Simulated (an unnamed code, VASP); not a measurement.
# Cross-check of HfO2 between VASP and the unnamed code, part 3 of 3

Aim: how closely do two programs agree when they are given the same cell, functional and k mesh? The cell is taken from a series of runs on this material, whose earlier steps may have relaxed, scaled, displaced or heated it; both programs get it as it stands.

VASP 6.6.1 and the unnamed code.

So far: Set-up; the unnamed code: zone-centre phonons, LDA; VASP: zone-centre phonons, LDA.

## 3. VASP: zone-centre phonons, LDA (continued)

Level of this step: LDA; plane waves and PAW (O, Hf_pv) (VASP).

Numbers of over 12 decimals in the logs are rounded to 6 here.

Parts of OUTCAR (step 3):

```text
ion  position               nearest neighbor table
   1  0.000  0.500  0.706-   5 2.05   5 2.05   6 2.31   6 2.31
   2  0.500  0.000  0.794-   6 2.05   6 2.05   5 2.31   5 2.31
   3  0.500  0.000  0.294-   5 2.05   5 2.05   6 2.31   6 2.31
   4  0.000  0.500  0.206-   6 2.05   6 2.05   5 2.31   5 2.31
   5  0.500  0.500  0.500-   1 2.05   3 2.05   3 2.05   1 2.05   2 2.31   2 2.31   4 2.31   4 2.31
                             6 3.56   6 3.56   6 3.56   6 3.56   6 3.56   6 3.56   6 3.56   6 3.56
   6  0.000  0.000  0.000-   2 2.05   4 2.05   4 2.05   2 2.05   1 2.31   3 2.31   1 2.31   3 2.31
                             5 3.56   5 3.56   5 3.56   5 3.56   5 3.56   5 3.56   5 3.56   5 3.56

  LATTYP: Found a simple tetragonal cell.
 ALAT       =     3.5280216301
 C/A-ratio  =     1.4397412568

 Subroutine GETGRP returns: Found 16 space group operations
 (whereof  8 operations were pure point group operations)

The static configuration has the point symmetry D_2d.
 The point group associated with its full space group is D_4h.

 Found     60 irreducible k-points:

   k-points           NKPTS =     60   k-points in BZ     NKDIM =     60   number of bands    NBANDS=     28

   dimension x,y,z NGX =    28 NGY =   28 NGZ =   42
   dimension x,y,z NGXF=    56 NGYF=   56 NGZF=   84

   ENCUT  =  600.0 eV  44.10 Ry    6.64 a.u.   7.05  7.05 10.14*2*pi/ulx,y,z

   NELECT =      44.0000    total number of electrons

 k-points in reciprocal lattice and weights: Automatic mesh
   0.00000000  0.00000000  0.00000000       0.003
   0.12500000  0.00000000  0.00000000       0.010
   0.25000000  0.00000000  0.00000000       0.010
   0.37500000  0.00000000  0.00000000       0.010
   0.50000000  0.00000000  0.00000000       0.005
   0.12500000  0.12500000  0.00000000       0.010
   0.25000000  0.12500000  0.00000000       0.021
   0.37500000  0.12500000  0.00000000       0.021
   0.50000000  0.12500000  0.00000000       0.010
[...]
0.50000000  0.37500000  0.50000000       0.010
   0.50000000  0.50000000  0.50000000       0.003

 average (electrostatic) potential at core
       1 -70.5845       2 -70.5845       3 -70.5845       4 -70.5845       5 -37.1170
       6 -37.1170

 Eigenvectors and eigenvalues of the dynamical matrix
 ----------------------------------------------------

   1 f  =   20.442617 THz   128.444752 2PiTHz  681.892310 cm-1    84.543833 meV
             X         Y         Z           dx          dy          dz
      0.000000  1.764011  3.584886    -0.331734    0.034243    0.000000
      1.764011  0.000000  4.034271     0.331734   -0.034243    0.000000
      1.764011  0.000000  1.494552    -0.018342    0.619306   -0.000000
      0.000000  1.764011  1.045167     0.018342   -0.619306   -0.000000
      1.764011  1.764011  2.539719     0.033067   -0.061732   -0.000000
      0.000000  0.000000  0.000000    -0.033067    0.061732    0.000000

   2 f  =   20.442617 THz   128.444752 2PiTHz  681.892310 cm-1    84.543833 meV
             X         Y         Z           dx          dy          dz
      0.000000  1.764011  3.584886    -0.619306   -0.018342   -0.000000
      1.764011  0.000000  4.034271     0.619306    0.018342   -0.000000
      1.764011  0.000000  1.494552    -0.034243   -0.331734    0.000000
      0.000000  1.764011  1.045167     0.034243    0.331734    0.000000
      1.764011  1.764011  2.539719     0.061732    0.033067   -0.000000
      0.000000  0.000000  0.000000    -0.061732   -0.033067   -0.000000

   3 f  =   20.368893 THz   127.981527 2PiTHz  679.433123 cm-1    84.238933 meV
             X         Y         Z           dx          dy          dz
      0.000000  1.764011  3.584886     0.000000   -0.000000    0.500000
      1.764011  0.000000  4.034271    -0.000000    0.000000    0.500000
      1.764011  0.000000  1.494552     0.000000   -0.000000   -0.500000
      0.000000  1.764011  1.045167    -0.000000    0.000000   -0.500000
      1.764011  1.764011  2.539719    -0.000000    0.000000   -0.000000
      0.000000  0.000000  0.000000     0.000000   -0.000000    0.000000

   4 f  =   18.362518 THz   115.375102 2PiTHz  612.507663 cm-1    75.941237 meV
             X         Y         Z           dx          dy          dz
      0.000000  1.764011  3.584886     0.000000    0.000000   -0.492890
      1.764011  0.000000  4.034271    -0.000000   -0.000000    0.492890
      1.764011  0.000000  1.494552    -0.000000   -0.000000   -0.492890
      0.000000  1.764011  1.045167     0.000000    0.000000    0.492890
      1.764011  1.764011  2.539719    -0.000000    0.000000    0.118820
      0.000000  0.000000  0.000000    -0.000000    0.000000   -0.118820

   5 f  =   14.148306 THz    88.896426 2PiTHz  471.936674 cm-1    58.512664 meV
             X         Y         Z           dx          dy          dz
      0.000000  1.764011  3.584886     0.028789    0.528830    0.000000
      1.764011  0.000000  4.034271    -0.028789   -0.528830   -0.000000
      1.764011  0.000000  1.494552    -0.465031   -0.032739    0.000000
      0.000000  1.764011  1.045167     0.465031    0.032739    0.000000
      1.764011  1.764011  2.539719     0.030868   -0.035103    0.000000
      0.000000  0.000000  0.000000    -0.030868    0.035103    0.000000

   6 f  =   14.148306 THz    88.896426 2PiTHz  471.936674 cm-1    58.512664 meV
             X         Y         Z           dx          dy          dz
      0.000000  1.764011  3.584886    -0.032739    0.465031   -0.000000
      1.764011  0.000000  4.034271     0.032739   -0.465031   -0.000000
      1.764011  0.000000  1.494552     0.528830   -0.028789   -0.000000
      0.000000  1.764011  1.045167    -0.528830    0.028789    0.000000
      1.764011  1.764011  2.539719    -0.035103   -0.030868    0.000000
      0.000000  0.000000  0.000000     0.035103    0.030868   -0.000000

   7 f  =   13.985817 THz    87.875477 2PiTHz  466.516624 cm-1    57.840664 meV
             X         Y         Z           dx          dy          dz
      0.000000  1.764011  3.584886     0.480762   -0.056588   -0.000000
      1.764011  0.000000  4.034271     0.480762   -0.056588    0.000000
      1.764011  0.000000  1.494552    -0.056690    0.479894    0.000000
      0.000000  1.764011  1.045167    -0.056690    0.479894   -0.000000
      1.764011  1.764011  2.539719    -0.126909   -0.126679   -0.000000
      0.000000  0.000000  0.000000    -0.126909   -0.126679    0.000000

   8 f  =   13.985817 THz    87.875477 2PiTHz  466.516624 cm-1    57.840664 meV
             X         Y         Z           dx          dy          dz
      0.000000  1.764011  3.584886    -0.479894   -0.056690   -0.000000
      1.764011  0.000000  4.034271    -0.479894   -0.056690    0.000000
      1.764011  0.000000  1.494552     0.056588    0.480762    0.000000
      0.000000  1.764011  1.045167     0.056588    0.480762    0.000000
      1.764011  1.764011  2.539719     0.126679   -0.126909   -0.000000
      0.000000  0.000000  0.000000     0.126679   -0.126909   -0.000000

   9 f  =    9.706006 THz    60.984634 2PiTHz  323.757508 cm-1    40.140797 meV
             X         Y         Z           dx          dy          dz
      0.000000  1.764011  3.584886    -0.000000   -0.000000   -0.460481
      1.764011  0.000000  4.034271    -0.000000    0.000000   -0.460481
      1.764011  0.000000  1.494552     0.000000    0.000000   -0.460481
      0.000000  1.764011  1.045167    -0.000000    0.000000   -0.460481
      1.764011  1.764011  2.539719     0.000000   -0.000000    0.275524
      0.000000  0.000000  0.000000    -0.000000    0.000000    0.275524

  10 f  =    8.584554 THz    53.938345 2PiTHz  286.349907 cm-1    35.502848 meV
             X         Y         Z           dx          dy          dz
      0.000000  1.764011  3.584886     0.000000   -0.000000    0.500000
      1.764011  0.000000  4.034271    -0.000000   -0.000000   -0.500000
      1.764011  0.000000  1.494552    -0.000000    0.000000   -0.500000
      0.000000  1.764011  1.045167    -0.000000    0.000000    0.500000
      1.764011  1.764011  2.539719     0.000000    0.000000   -0.000000
      0.000000  0.000000  0.000000    -0.000000    0.000000   -0.000000

  11 f  =    7.071138 THz    44.429272 2PiTHz  235.867784 cm-1    29.243865 meV
             X         Y         Z           dx          dy          dz
      0.000000  1.764011  3.584886     0.000000   -0.000000    0.084019
      1.764011  0.000000  4.034271     0.000000    0.000000   -0.084019
      1.764011  0.000000  1.494552    -0.000000    0.000000    0.084019
      0.000000  1.764011  1.045167    -0.000000    0.000000   -0.084019
      1.764011  1.764011  2.539719    -0.000000   -0.000000    0.697052
      0.000000  0.000000  0.000000     0.000000    0.000000   -0.697052

  12 f  =    3.486491 THz    21.906271 2PiTHz  116.296834 cm-1    14.418963 meV
             X         Y         Z           dx          dy          dz
      0.000000  1.764011  3.584886     0.016375    0.509887    0.000000
      1.764011  0.000000  4.034271     0.016375    0.509887   -0.000000
      1.764011  0.000000  1.494552     0.443223    0.018838   -0.000000
      0.000000  1.764011  1.045167     0.443223    0.018838    0.000000
      1.764011  1.764011  2.539719    -0.135955   -0.156403   -0.000000
      0.000000  0.000000  0.000000    -0.135955   -0.156403   -0.000000

  13 f  =    3.486491 THz    21.906271 2PiTHz  116.296834 cm-1    14.418963 meV
             X         Y         Z           dx          dy          dz
      0.000000  1.764011  3.584886    -0.018838    0.443223   -0.000000
      1.764011  0.000000  4.034271    -0.018838    0.443223   -0.000000
      1.764011  0.000000  1.494552    -0.509887    0.016375   -0.000000
      0.000000  1.764011  1.045167    -0.509887    0.016375   -0.000000
      1.764011  1.764011  2.539719     0.156403   -0.135955    0.000000
      0.000000  0.000000  0.000000     0.156403   -0.135955    0.000000
    [... 43 further lines ...]
      1.764011  1.764011  2.539719    -0.630037   -0.167194    0.000000
      0.000000  0.000000  0.000000    -0.630037   -0.167194    0.000000

 MACROSCOPIC STATIC DIELECTRIC TENSOR IONIC CONTRIBUTION
 ------------------------------------------------------
          57.254402     0.000000    -0.000000
           0.000000    57.254402    -0.000000
          -0.000000    -0.000000    13.367256
 ------------------------------------------------------

 ELASTIC MODULI CONTR FROM IONIC RELAXATION (kBar)
 Direction    XX          YY          ZZ          XY          YZ          ZX
 --------------------------------------------------------------------------------
 XX        -779.1894    319.0843   -567.5915      0.0000      0.0000     -0.0000
 YY         319.0843   -779.1894   -567.5915      0.0000      0.0000     -0.0000
 ZZ        -567.5915   -567.5915  -1400.3760      0.0000      0.0000     -0.0000
 XY           0.0000      0.0000      0.0000      0.0000      0.0000      0.0000
 YZ           0.0000      0.0000      0.0000      0.0000   -663.9986      0.0000
 ZX          -0.0000     -0.0000     -0.0000      0.0000      0.0000   -679.6119
 --------------------------------------------------------------------------------

 PIEZOELECTRIC TENSOR IONIC CONTR  for field in x, y, z        (C/m^2)
          XX          YY          ZZ          XY          YZ          ZX
  --------------------------------------------------------------------------------
  x     0.00000     0.00000     0.00000     0.00000    -0.00000     0.00000
  y    -0.00000    -0.00000    -0.00000     0.00000     0.00000     0.00000
  z    -0.00000     0.00000    -0.00000     0.00000     0.00000     0.00000
```

Harder data sets than Hf_pv exist (the GW ones), and pressures, volumes and forces can shift noticeably with them.

## 4. Side by side

Known differences besides the potentials themselves: fixed occupations in the unnamed code, narrow Gaussian smearing in VASP; the data sets hold 76 valence electrons in the unnamed code (on its PAW soft_1 files) and 44 in VASP; the cutoff is 420 eV in the unnamed code and 600 eV in VASP; VASP's log shows a relativistic correction to its local exchange, the unnamed code's none. Total energies have different zeros and are not compared.

The two programs side by side:

| quantity | unnamed code | VASP | difference |
| --- | --- | --- | --- |
| ε∞ xx | 5.38 | 5.31 | +1.17 % |
| ε∞ yy | 5.38 | 5.31 | +1.17 % |
| ε∞ zz | 4.93 | 4.87 | +1.09 % |
| Born charge of O1 (mean of the diagonal) (e) | -2.68 | -2.67 | -0.02 |
| Born charge of Hf5 (mean of the diagonal) (e) | 5.37 | 5.33 | +0.03 |
| optical mode 1 to 2 (cm⁻¹) | 107.4 | 107.3 | +0.02 % |
| optical mode 3 to 4 (cm⁻¹) | 117.3 | 116.3 | +0.84 % |
| optical mode 5 (cm⁻¹) | 237.5 | 235.9 | +0.69 % |
| optical mode 6 (cm⁻¹) | 287.6 | 286.3 | +0.44 % |
| optical mode 7 (cm⁻¹) | 326.3 | 323.8 | +0.80 % |
| optical mode 8 to 9 (cm⁻¹) | 467.6 | 466.5 | +0.22 % |
| optical mode 10 to 11 (cm⁻¹) | 470.5 | 471.9 | -0.30 % |
| optical mode 12 (cm⁻¹) | 612.8 | 612.5 | +0.05 % |
| optical mode 13 (cm⁻¹) | 679.6 | 679.4 | +0.02 % |
| optical mode 14 to 15 (cm⁻¹) | 681.8 | 681.9 | -0.01 % |

Modes are paired by rising frequency, not by their patterns, so a pair may set unlike modes beside each other; they are those without the splitting of longitudinal modes.

## 5. Summary of results

* r.m.s. difference of the optical zone-centre modes, each program's sorted by frequency (zone-centre phonons, LDA): 1.1 cm⁻¹
* difference in ε∞ xx (zone-centre phonons, LDA): +1.2 %

**Reading.** The r.m.s. difference of the optical zone-centre modes, each program's sorted by frequency is 1.1 cm⁻¹ (zone-centre phonons, LDA). The data sets hold unlike numbers of valence electrons (76 in the unnamed code and 44 in VASP), so part of the differences may come from the potentials. Among the rows given in per cent, the largest difference of the zone-centre phonons, LDA pair is in ε∞ xx, +1.2 %. Such differences can come from data sets, numerical settings and the points named under the comparisons, not from the functional's error against experiment.

What the underlying runs cost (LDA, HfO2, 6 atoms, k-mesh 8×8×6), on shared hosts:

| program | run | cutoff | hardware | wall time |
| --- | --- | --- | --- | --- |
| VASP | DFPT phonons and dielectric response | 600 eV | 2 MPI ranks of Intel Xeon Platinum 8259CL at 2.50GHz (Skylake/Cascade Lake) | not given |
| unnamed code | DFPT phonons | 420 eV | 8 threads of Arm Neoverse V2 | 1.7 min |

[Lines on the potential files, build, host, timing and source positions are cut from VASP's logs without a mark.]

[Logs are printed without paths, hosts, clocks, repeated set-up lines and the standing remarks that a program may print on its own settings, such as how far it seeks lower states.]

[Hosts, paths, dates, database ids (printed as entryN), source tags and the programs' standing remarks are cut or masked in the printed files.]

[VASP runs that did not converge can be left out without a line of their own.]
